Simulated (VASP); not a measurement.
# C (Graphite): structure and properties in VASP, part 6 of 8

What structure and properties does r2SCAN give C (Graphite), and how near are they to the measured ones? Left out of this account: 1 further run (core levels: core levels are not valid at this level). The start is a cell from a database of measured crystal structures.

VASP 6.6.1, plane waves and PAW; the level of theory is named at each step.

So far. Step 7 (Vibrations at Γ (r2SCAN)): The three acoustic modes lie within 0.6 cm⁻¹ of zero, and all others are real. By the characters of their eigenvectors the optical modes sort into (cm⁻¹) Raman active: E2g 30, E2g 1595; infrared active: A2u 886, E1u 1600; silent: Bg 95, Bg 883. B labels carry no number here, since it depends on the setting of the axes. With a centre of inversion no mode is active in both. The relaxed cell has a = 2.458, c = 7.043 Å (conventional setting).

## 9. Independent-particle dielectric function (r2SCAN)

Level of this step: r2SCAN; plane waves and PAW (C) (VASP).

LOPTICS sums transitions from filled to empty bands. The mesh is finer than in the run before. NBANDS is raised for it.

File INCAR:

```
SYSTEM = C
PREC = Accurate
ENCUT = 520
EDIFF = 1E-06
NELM = 100
ISMEAR = 0
SIGMA = 0.05
LREAL = .FALSE.
ALGO = Normal
METAGGA = R2SCAN
LASPH = .TRUE.
NBANDS = 40
LORBIT = 11
LWAVE = .FALSE.
LCHARG = .FALSE.
KPAR = 4
LOPTICS = .TRUE.
NEDOS = 1500
CSHIFT = 0.1
```

File POSCAR:

```
C
1.0
    2.4577244844      0.0000000000      0.0000000000
   -1.2288622422      2.1284518390      0.0000000000
    0.0000000000      0.0000000000      7.0433122911
C
4
Direct
    0.0000000000      0.0000000000      0.2500000000
    0.0000000000      0.0000000000      0.7500000000
    0.3333333333      0.6666666667      0.2500000000
    0.6666666667      0.3333333333      0.7500000000
```

File KPOINTS:

```
Automatic mesh
0
Gamma
14 14 5
0 0 0
```

The projector-augmented-wave data sets are C (PBE family, release 64).

Launch:

```console
$ mpirun -np 4 vasp_std
```

Log:

```text
[... set-up lines as in an earlier step ...]
 entering main loop
       N       E                     dE             d eps       ncg     rms          rms(c)
DAV:   1     0.319011635665E+02    0.31901E+02   -0.61532E+03  5768   0.373E+02
DAV:   2    -0.436838164391E+02   -0.75585E+02   -0.71198E+02  7128   0.119E+02
DAV:   3    -0.455393113537E+02   -0.18555E+01   -0.18356E+01  7040   0.148E+01
DAV:   4    -0.455440682573E+02   -0.47569E-02   -0.47566E-02  6688   0.832E-01
DAV:   5    -0.455440803024E+02   -0.12045E-04   -0.12045E-04  7016   0.412E-02    0.827E+00
DAV:   6    -0.402050221054E+02    0.53391E+01   -0.27765E-01  6016   0.256E+00    0.594E+00
DAV:   7    -0.397437404382E+02    0.46128E+00   -0.36710E-01  6608   0.282E+00    0.179E+00
DAV:   8    -0.397519003788E+02   -0.81599E-02   -0.39831E-02  6992   0.653E-01    0.712E-01
DAV:   9    -0.397544790803E+02   -0.25787E-02   -0.94448E-04  6456   0.123E-01    0.489E-02
DAV:  10    -0.397545034866E+02   -0.24406E-04   -0.42622E-05  6960   0.205E-02    0.250E-02
DAV:  11    -0.397545189651E+02   -0.15479E-04   -0.55272E-06  6544   0.857E-03    0.224E-03
DAV:  12    -0.397545191400E+02   -0.17491E-06   -0.12484E-07  6232   0.143E-03
   1 F= -.39754519E+02 E0= -.39754519E+02  d E =-.423879E-12
 optical routines
 imaginary and real dielectric function
 direction            1
 direction            2
 direction            3
```

Elapsed: 58 s, on 4 MPI ranks of Intel Xeon Platinum 8488C (Sapphire Rapids), shared host; peak memory 0.88 GiB.

Parts of OUTCAR (step 9):

```text
   k-points           NKPTS =     72   k-points in BZ     NKDIM =     72   number of bands    NBANDS=     40

   NELECT =      16.0000    total number of electrons

 E-fermi :   4.0064

 k-point     1 :       0.0000    0.0000    0.0000
  band No.  band energies     occupation
    ...
      4      -3.0168      2.00000
      5       1.0444      2.00000
      6       1.0444      2.00000
      7       1.0558      2.00000
      8       1.0558      2.00000
      9       8.2896      0.00000
     10      12.9624      0.00000
     11      12.9624      0.00000
     12      12.9974      0.00000
     13      12.9974      0.00000
    ...

  Total        0.0182334      0.0182334     -0.0144962      0.0000000      0.0000000      0.0000000
  in kB        0.7928732      0.7928732     -0.6303619      0.0000000      0.0000000      0.0000000
  external PRESSURE =       0.3184615 kB  Pullay stress =       0.0000000 kB

 POSITION                                       TOTAL-FORCE (eV/Angst)
 -----------------------------------------------------------------------------------
      0.00000      0.00000      1.76083         0.000000     -0.000000     -0.000000
      0.00000      0.00000      5.28248        -0.000000      0.000000      0.000000
     -0.00000      1.41897      1.76083         0.000000     -0.000000      0.000000
      1.22886      0.70948      5.28248        -0.000000      0.000000      0.000000
 -----------------------------------------------------------------------------------
    total drift:                                0.000000     -0.000000      0.000000

  FREE ENERGIE OF THE ION-ELECTRON SYSTEM (eV)
  ---------------------------------------------------
  free  energy   TOTEN  =       -39.7545191400 eV

  energy  without entropy=      -39.7545191400  energy(sigma->0) =      -39.75451914

 plasma frequency squared (from intraband transitions) (eV^2)
  --------------------------------------------------------------------------------------
       0.000       0.000       0.000
       0.000       0.000       0.000
       0.000       0.000       0.000

[... 7 parts as in an earlier step ...]

[... 9 further parts left out ...]
```

These are independent-particle spectra without excitons or local fields, and fine structure depends on the mesh and on CSHIFT.

Numbers from this step:

```yaml
scf_cycles: 12
bands: 40
irreducible_k_points: 72
fermi_energy: 4.006 eV
pressure: 0.03185 GPa
```

The imaginary dielectric function has structure finer than the step of the table below, so its rows give means over 0.5 eV, whole bins alone (the curve runs from 0 to 25.0 eV). Peaks (eV: height): xx 1.11: 32.5, 3.70: 15.5, 4.64: 13.1, 12.99: 6.68, 15.42: 9.46; zz 1.33: 1.73, 12.00: 11.5, 13.49: 7.54, 15.37: 6.89.

The imaginary dielectric function by photon energy; means over each step:

```
photon energy (eV)     xx      zz
               0.5   1.46  0.0321
               1.0   19.5   0.402
               1.5   15.6   0.810
               2.0   5.16  0.0730
               2.5   4.11  0.0770
               3.0   8.72   0.375
               3.5   10.4   0.477
               4.0   9.72   0.410
               4.5   10.5   0.385
               5.0   5.63   0.290
               5.5   3.19   0.175
               6.0   2.13  0.0982
               6.5   1.28  0.0775
               7.0  0.828  0.0745
               7.5  0.756  0.0676
               8.0  0.561  0.0679
               8.5  0.393  0.0713
               9.0  0.311  0.0864
               9.5  0.272   0.117
              10.0  0.215   0.187
              10.5  0.230   0.323
              11.0  0.320    1.22
              11.5  0.782    5.33
              12.0   2.14    9.11
              12.5   3.21    5.21
              13.0   4.80    3.01
              13.5   3.81    5.91
              14.0   7.18    3.91
              14.5   6.86    3.15
              15.0   6.14    4.72
              15.5   7.41    6.33
              16.0   2.62    2.67
              16.5   1.96   0.729
              17.0   2.10   0.621
              17.5   3.50   0.710
              18.0   4.09   0.324
              18.5   1.72   0.275
              19.0   1.19   0.296
              19.5  0.996   0.300
              20.0   1.01   0.328
              20.5  0.688   0.447
              21.0   1.29   0.557
              21.5   2.05   0.699
              22.0   1.20   0.729
              22.5  0.563   0.830
              23.0  0.319   0.723
              23.5  0.304   0.664
              24.0  0.465   0.730
              24.5  0.828   0.831
```

Real dielectric function against photon energy:

```csv
photon energy (eV),xx,zz
0,18.5,3.15
1,32.5,3.58
2,-0.00224,2.67
3,6.33,3.10
4,-1.11,2.81
5,-3.36,2.64
6,-1.14,2.83
7,0.139,3.05
8,1.28,3.38
9,1.87,3.84
10,2.62,4.72
11,3.78,7.51
12,5.19,4.71
13,3.91,1.64
14,5.60,0.0175
15,0.658,1.60
16,-2.52,-3.94
17,0.361,-1.00
18,-1.63,-0.465
19,-0.974,0.136
20,-0.634,0.604
21,0.701,0.783
22,-0.937,0.918
23,-0.473,0.730
24,0.188,0.894
```

## 10. Optical spectrum (r2SCAN)

LOPTICS sums transitions from filled to empty bands. The mesh is finer than in the run before.

INCAR is that of step 9.

POSCAR is that of step 9.

File KPOINTS:

```
Automatic mesh
0
Gamma
15 15 5
0 0 0
```

Launch:

```console
$ mpirun -np 4 vasp_std
```

Log:

```text
[... set-up lines as in an earlier step ...]
 entering main loop
       N       E                     dE             d eps       ncg     rms          rms(c)
DAV:   1     0.311818086272E+02    0.31182E+02   -0.63210E+03  6496   0.377E+02
DAV:   2    -0.437219200302E+02   -0.74904E+02   -0.70689E+02  8072   0.118E+02
DAV:   3    -0.455342471402E+02   -0.18123E+01   -0.17916E+01  7912   0.146E+01
DAV:   4    -0.455389583150E+02   -0.47112E-02   -0.47108E-02  7528   0.827E-01
DAV:   5    -0.455389700703E+02   -0.11755E-04   -0.11755E-04  7880   0.407E-02    0.827E+00
DAV:   6    -0.401998809556E+02    0.53391E+01   -0.27755E-01  6848   0.256E+00    0.594E+00
DAV:   7    -0.397386290691E+02    0.46125E+00   -0.36649E-01  7512   0.282E+00    0.178E+00
DAV:   8    -0.397468066736E+02   -0.81776E-02   -0.40037E-02  7800   0.654E-01    0.713E-01
DAV:   9    -0.397493877115E+02   -0.25810E-02   -0.94242E-04  7344   0.123E-01    0.483E-02
DAV:  10    -0.397494116657E+02   -0.23954E-04   -0.42380E-05  7784   0.205E-02    0.248E-02
DAV:  11    -0.397494271047E+02   -0.15439E-04   -0.55142E-06  7408   0.853E-03    0.220E-03
DAV:  12    -0.397494272818E+02   -0.17703E-06   -0.12327E-07  6952   0.142E-03
   1 F= -.39749427E+02 E0= -.39749181E+02  d E =-.492015E-03
 optical routines
 imaginary and real dielectric function
 direction            1
 direction            2
 direction            3
```

It took 64 s on 4 MPI ranks; peak memory 0.94 GiB; 4 min of CPU time.

Parts of OUTCAR (step 10):

```text
   k-points           NKPTS =     81   k-points in BZ     NKDIM =     81   number of bands    NBANDS=     40

   NELECT =      16.0000    total number of electrons

 E-fermi :   4.2537

 k-point     1 :       0.0000    0.0000    0.0000
  band No.  band energies     occupation
    ...
      4      -3.0169      2.00000
      5       1.0441      2.00000
      6       1.0441      2.00000
      7       1.0556      2.00000
      8       1.0556      2.00000
      9       8.2895      0.00000
     10      12.9622      0.00000
     11      12.9622      0.00000
     12      12.9972      0.00000
     13      12.9972      0.00000
    ...

  Total        0.0277695      0.0277695     -0.0233430     -0.0000000      0.0000000      0.0000000
  in kB        1.2075476      1.2075476     -1.0150626     -0.0000000      0.0000000      0.0000000
  external PRESSURE =       0.4666775 kB  Pullay stress =       0.0000000 kB

 POSITION                                       TOTAL-FORCE (eV/Angst)
 -----------------------------------------------------------------------------------
      0.00000      0.00000      1.76083         0.000000     -0.000000     -0.000000
      0.00000      0.00000      5.28248        -0.000000      0.000000      0.000000
     -0.00000      1.41897      1.76083         0.000000     -0.000000     -0.000000
      1.22886      0.70948      5.28248         0.000000      0.000000     -0.000000
 -----------------------------------------------------------------------------------
    total drift:                                0.000000     -0.000000      0.000000

  FREE ENERGIE OF THE ION-ELECTRON SYSTEM (eV)
  ---------------------------------------------------
  free  energy   TOTEN  =       -39.7494272818 eV

  energy  without entropy=      -39.7489352666  energy(sigma->0) =      -39.74918127

 plasma frequency squared (from intraband transitions) (eV^2)
  --------------------------------------------------------------------------------------
       0.456       0.000       0.000
       0.000       0.456       0.000
       0.000       0.000       0.005

[... 9 parts as in an earlier step ...]

[... 7 further parts left out ...]
```

The intraband (Drude) part is not in this spectrum.

Numbers from this step:

```yaml
irreducible_k_points: 81
energy_at_zero_smearing: -39.75 eV
fermi_energy: 4.254 eV
pressure: 0.04667 GPa
```

The imaginary dielectric function has structure finer than the step of the table below, so its rows give means over 0.5 eV, whole bins alone (the curve runs from 0 to 25.0 eV). Peaks (eV: height): xx 0.17: 371; zz 11.96: 11.9, 13.50: 8.65, 15.48: 6.87.

Table of imaginary dielectric function by photon energy; means over each step:

```
photon energy (eV)     xx       zz
               0.5   94.5  0.00437
               1.0   7.38   0.0116
               1.5   5.53   0.0468
               2.0   11.2    0.304
               2.5   6.65    0.315
               3.0   10.3    0.333
               3.5   5.29    0.205
               4.0   11.8    0.553
               4.5   11.2    0.457
               5.0   5.48    0.240
               5.5   3.14    0.144
               6.0   1.89    0.118
               6.5   1.51   0.0908
               7.0  0.955   0.0757
               7.5  0.783   0.0670
               8.0  0.486   0.0658
               8.5  0.383   0.0671
               9.0  0.323   0.0893
               9.5  0.290    0.119
              10.0  0.234    0.194
              10.5  0.297    0.339
              11.0  0.344     1.20
              11.5  0.565     5.18
              12.0   2.30     9.29
              12.5   3.37     5.01
              13.0   4.03     3.08
              13.5   4.46     6.11
              14.0   6.22     3.57
              14.5   7.85     3.18
              15.0   7.05     4.97
              15.5   6.07     6.17
              16.0   2.24     2.67
              16.5   1.80    0.753
              17.0   3.92    0.602
              17.5   4.11    0.663
              18.0   2.18    0.386
              18.5   1.56    0.262
              19.0   1.15    0.264
              19.5   1.10    0.304
              20.0  0.876    0.389
              20.5   2.23    0.429
              21.0   1.72    0.481
              21.5  0.824    0.751
              22.0  0.530    0.753
              22.5  0.394    0.818
              23.0  0.535    0.666
              23.5  0.804    0.687
              24.0  0.922    0.773
              24.5  0.820    0.768
```

The real dielectric function by photon energy:

```csv
photon energy (eV),xx,zz
0.0,445,2.89
0.5,-60.2,2.90
1.0,-12.4,2.94
1.5,5.95,3.03
2.0,1.81,3.17
2.5,3.30,2.79
3.0,1.08,2.76
3.5,3.83,2.96
4.0,8.18,2.84
4.5,-6.23,2.50
5.0,-5.93,2.57
5.5,-2.00,2.69
6.0,-2.08,2.82
6.5,-1.10,2.92
7.0,-0.368,3.04
7.5,0.216,3.20
8.0,0.823,3.38
8.5,1.32,3.58
9.0,1.67,3.84
9.5,2.01,4.20
10.0,2.47,4.71
10.5,3.05,5.61
11.0,3.58,7.45
11.5,4.57,6.99
12.0,5.35,4.45
12.5,5.19,-0.0549
13.0,1.74,1.53
13.5,4.85,1.07
14.0,2.12,-0.345
14.5,2.09,1.16
15.0,0.814,1.67
15.5,-4.34,-1.42
16.0,-3.02,-3.99
16.5,0.198,-1.85
17.0,-0.491,-1.02
17.5,-1.29,-0.606
18.0,-2.61,-0.425
18.5,-1.86,-0.0509
19.0,-1.02,0.215
19.5,-0.781,0.447
20.0,-0.0376,0.655
20.5,0.137,0.715
21.0,-1.15,0.960
21.5,-1.10,0.797
22.0,-0.754,0.856
22.5,-0.346,0.754
23.0,0.0165,0.768
23.5,0.0647,0.872
24.0,-0.00381,0.853
24.5,-0.460,0.917
```

## 11. Starting orbitals for the hybrid

A hybrid converges badly from random orbitals, so a cheap semilocal run writes a WAVECAR on the same mesh first.

File INCAR:

```
SYSTEM = C
PREC = Accurate
ENCUT = 520
EDIFF = 1E-05
NELM = 100
ISMEAR = 0
SIGMA = 0.05
LREAL = .FALSE.
ALGO = Normal
METAGGA = R2SCAN
LASPH = .TRUE.
NBANDS = 14
LORBIT = 11
LWAVE = .TRUE.
LCHARG = .FALSE.
KPAR = 4
```

POSCAR is that of step 10.

File KPOINTS:

```
Automatic mesh
0
Gamma
6 6 2
0 0 0
```

Launch:

```console
$ mpirun -np 4 vasp_std
```

Log:

```text
[... set-up lines as in an earlier step ...]
 entering main loop
       N       E                     dE             d eps       ncg     rms          rms(c)
DAV:   1     0.395008314253E+02    0.39501E+02   -0.82441E+03   392   0.107E+03
DAV:   2    -0.420285194596E+02   -0.81529E+02   -0.74521E+02   556   0.212E+02
DAV:   3    -0.454128871625E+02   -0.33844E+01   -0.33603E+01   512   0.424E+01
DAV:   4    -0.454484818961E+02   -0.35595E-01   -0.35563E-01   482   0.497E+00
DAV:   5    -0.454492916489E+02   -0.80975E-03   -0.80818E-03   512   0.686E-01    0.827E+00
DAV:   6    -0.401085353979E+02    0.53408E+01   -0.10807E+00   428   0.730E+00    0.587E+00
DAV:   7    -0.396471625340E+02    0.46137E+00   -0.12503E+00   416   0.750E+00    0.185E+00
DAV:   8    -0.396542234751E+02   -0.70609E-02   -0.30489E-02   476   0.125E+00    0.665E-01
DAV:   9    -0.396565179778E+02   -0.22945E-02   -0.16002E-03   428   0.339E-01    0.395E-02
DAV:  10    -0.396565693485E+02   -0.51371E-04   -0.28434E-05   488   0.479E-02    0.356E-02
DAV:  11    -0.396565884918E+02   -0.19143E-04   -0.55160E-06   310   0.209E-02    0.168E-02
DAV:  12    -0.396565934946E+02   -0.50028E-05   -0.32486E-06   364   0.156E-02
   1 F= -.39656593E+02 E0= -.39654305E+02  d E =-.457727E-02
 writing wavefunctions
```

Wall time 10 s (4 MPI ranks); peak memory 0.51 GiB.

Parts of OUTCAR (step 11):

```text
   k-points           NKPTS =     14   k-points in BZ     NKDIM =     14   number of bands    NBANDS=     14

   NELECT =      16.0000    total number of electrons

 E-fermi :   4.2552

 k-point     1 :       0.0000    0.0000    0.0000
  band No.  band energies     occupation
    ...
      4      -3.0175      2.00000
      5       1.0429      2.00000
      6       1.0429      2.00000
      7       1.0544      2.00000
      8       1.0544      2.00000
      9       8.2877      0.00000
     10      12.9609      0.00000
     11      12.9609      0.00000
     12      12.9960      0.00000
     13      12.9960      0.00000
    ...

  Total        0.1575999      0.1575999     -0.1061789      0.0000000      0.0000000     -0.0000000
  in kB        6.8531877      6.8531877     -4.6171581      0.0000000      0.0000000     -0.0000000
  external PRESSURE =       3.0297391 kB  Pullay stress =       0.0000000 kB

 POSITION                                       TOTAL-FORCE (eV/Angst)
 -----------------------------------------------------------------------------------
      0.00000      0.00000      1.76083         0.000000     -0.000000      0.000000
      0.00000      0.00000      5.28248         0.000000      0.000000      0.000000
     -0.00000      1.41897      1.76083         0.000000     -0.000000     -0.000000
      1.22886      0.70948      5.28248        -0.000000      0.000000      0.000000
 -----------------------------------------------------------------------------------
    total drift:                                0.000000     -0.000000      0.000000

  FREE ENERGIE OF THE ION-ELECTRON SYSTEM (eV)
  ---------------------------------------------------
  free  energy   TOTEN  =       -39.6565934946 eV

  energy  without entropy=      -39.6520162239  energy(sigma->0) =      -39.65430486

[... 7 parts as in an earlier step ...]

[... 9 further parts left out ...]
```

This step gave:

| Item | Value |
| --- | --- |
| bands | 14 |
| irreducible k-points | 14 |
| free energy (TOTEN) | -39.66 eV |
| energy at zero smearing | -39.65 eV |
| Fermi energy | 4.255 eV |
| pressure | 0.3030 GPa |

The run ends at a pressure of 0.30 GPa.

[end of part 6 of 8]

[Lines on the potential files, build, host, timing and source positions are cut from VASP's logs without a mark.]

[Logs are printed without paths, hosts, clocks, repeated set-up lines and the standing remarks that a program may print on its own settings, such as how far it seeks lower states.]

[Hosts, paths, dates, database ids (printed as entryN), source tags and the programs' standing remarks are cut or masked in the printed files.]

[A measured line is paired with the nearest computed mode of its activity, which favours agreement.]

[In band tables of VASP the shares of atoms and orbitals are scaled to a sum of 1 inside the atoms' spheres.]
